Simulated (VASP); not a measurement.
## Lithium: energy above the fitted minimum against volume, fitted and tested on a withheld row

System: Lithium, 1 Li in the cell, space group Im-3m. From the study “Lithium: structure and properties in VASP”.

Method: Birch-Murnaghan fit, PBEsol; plane waves and PAW (VASP 6.6.1). The k-sampling is coarse for a metal, so the Fermi level, pressures and the shape of the cell carry errors. All values are for a static lattice at zero temperature.

The table, with one value held back:

| volume (Å³/atom) | energy above the fitted minimum (eV/atom) |
| --- | --- |
| 18.781 | ? |
| 19.181 | 0.002910 |
| 19.581 | 0.001176 |
| 19.98 | 0.000236 |
| 20.38 | 0.000039 |
| 20.779 | 0.000409 |
| 21.179 | 0.001489 |

Fit the rows given and predict the energy above the fitted minimum at volume = 18.781 Å³/atom.

**Law.** Energy against volume follows the Birch–Murnaghan form, which is a polynomial in the Eulerian strain: third order, a cubic in t = (V/19.98)^(−2/3) − 1. In symbols, E = c0 + c1 t + c2 t² + c3 t³, with energy above the fitted minimum in eV/atom.

**Fit.** Least squares on 6 rows gives c0 = 2.4054e-4, c1 = 0.0434911, c2 = 1.95558 and c3 = -1.03223.

| volume (Å³/atom) | t | computed | fit | computed − fit |
| --- | --- | --- | --- | --- |
| 19.181 | 0.027581 | 0.002910 | 0.0029061 | 0.0000039 |
| 19.581 | 0.013539 | 0.001176 | 0.0011853 | -0.0000093 |
| 19.98 | 0 | 0.000236 | 0.0002405 | -0.0000045 |
| 20.38 | -0.013128 | 0.000039 | 0.0000090 | 0.0000300 |
| 20.779 | -0.025802 | 0.000409 | 0.0004380 | -0.0000290 |
| 21.179 | -0.038107 | 0.001489 | 0.0014801 | 0.0000089 |

The slope vanishes at t = -0.01102, so the minimum lies at V = 19.98 × (1 + t)^(−3/2) = 20.31 Å³/atom. There B = V d²E/dV² = (4/9)(1 + t)² (d²E/dt²) / V = 13.6 GPa.

**Prediction.** At volume = 18.781 Å³/atom, t = 0.04212, so the law predicts 0.0054647 eV/atom. The computed value is 0.005487 eV/atom, 0.0000223 above the prediction. The row lies beyond the fitted rows, so this is an extrapolation. The miss is about equal to the rms residual of the fit, 0.0000180.

Measured cost of this study's runs, whether or not they are used above (VASP, PBEsol, Li, 1 atom, cutoff 650 eV), all on 2 MPI ranks of AMD EPYC 9R45 (Zen 5), shared host:

| run | k-mesh | runs | wall time |
| --- | --- | --- | --- |
| cell relaxation | 9×9×9 | 2 | 2 to 4.8 s each |
| SCF | 9×9×9 | 5 | 1.4 to 2.4 s each |
| SCF and bands | 9×9×9 | 1 | 5.8 s |
| SCF and DOS | 13×13×13 | 1 | 5.8 s |
| SCF and optical response | 13×13×13 | 1 | 4.6 s |

[Hosts, paths, dates, database ids (printed as entryN), source tags and the programs' standing remarks are cut or masked in the printed files.]

[A measured line is paired with the nearest computed mode of its activity, which favours agreement.]

[In band tables of VASP the shares of atoms and orbitals are scaled to a sum of 1 inside the atoms' spheres.]
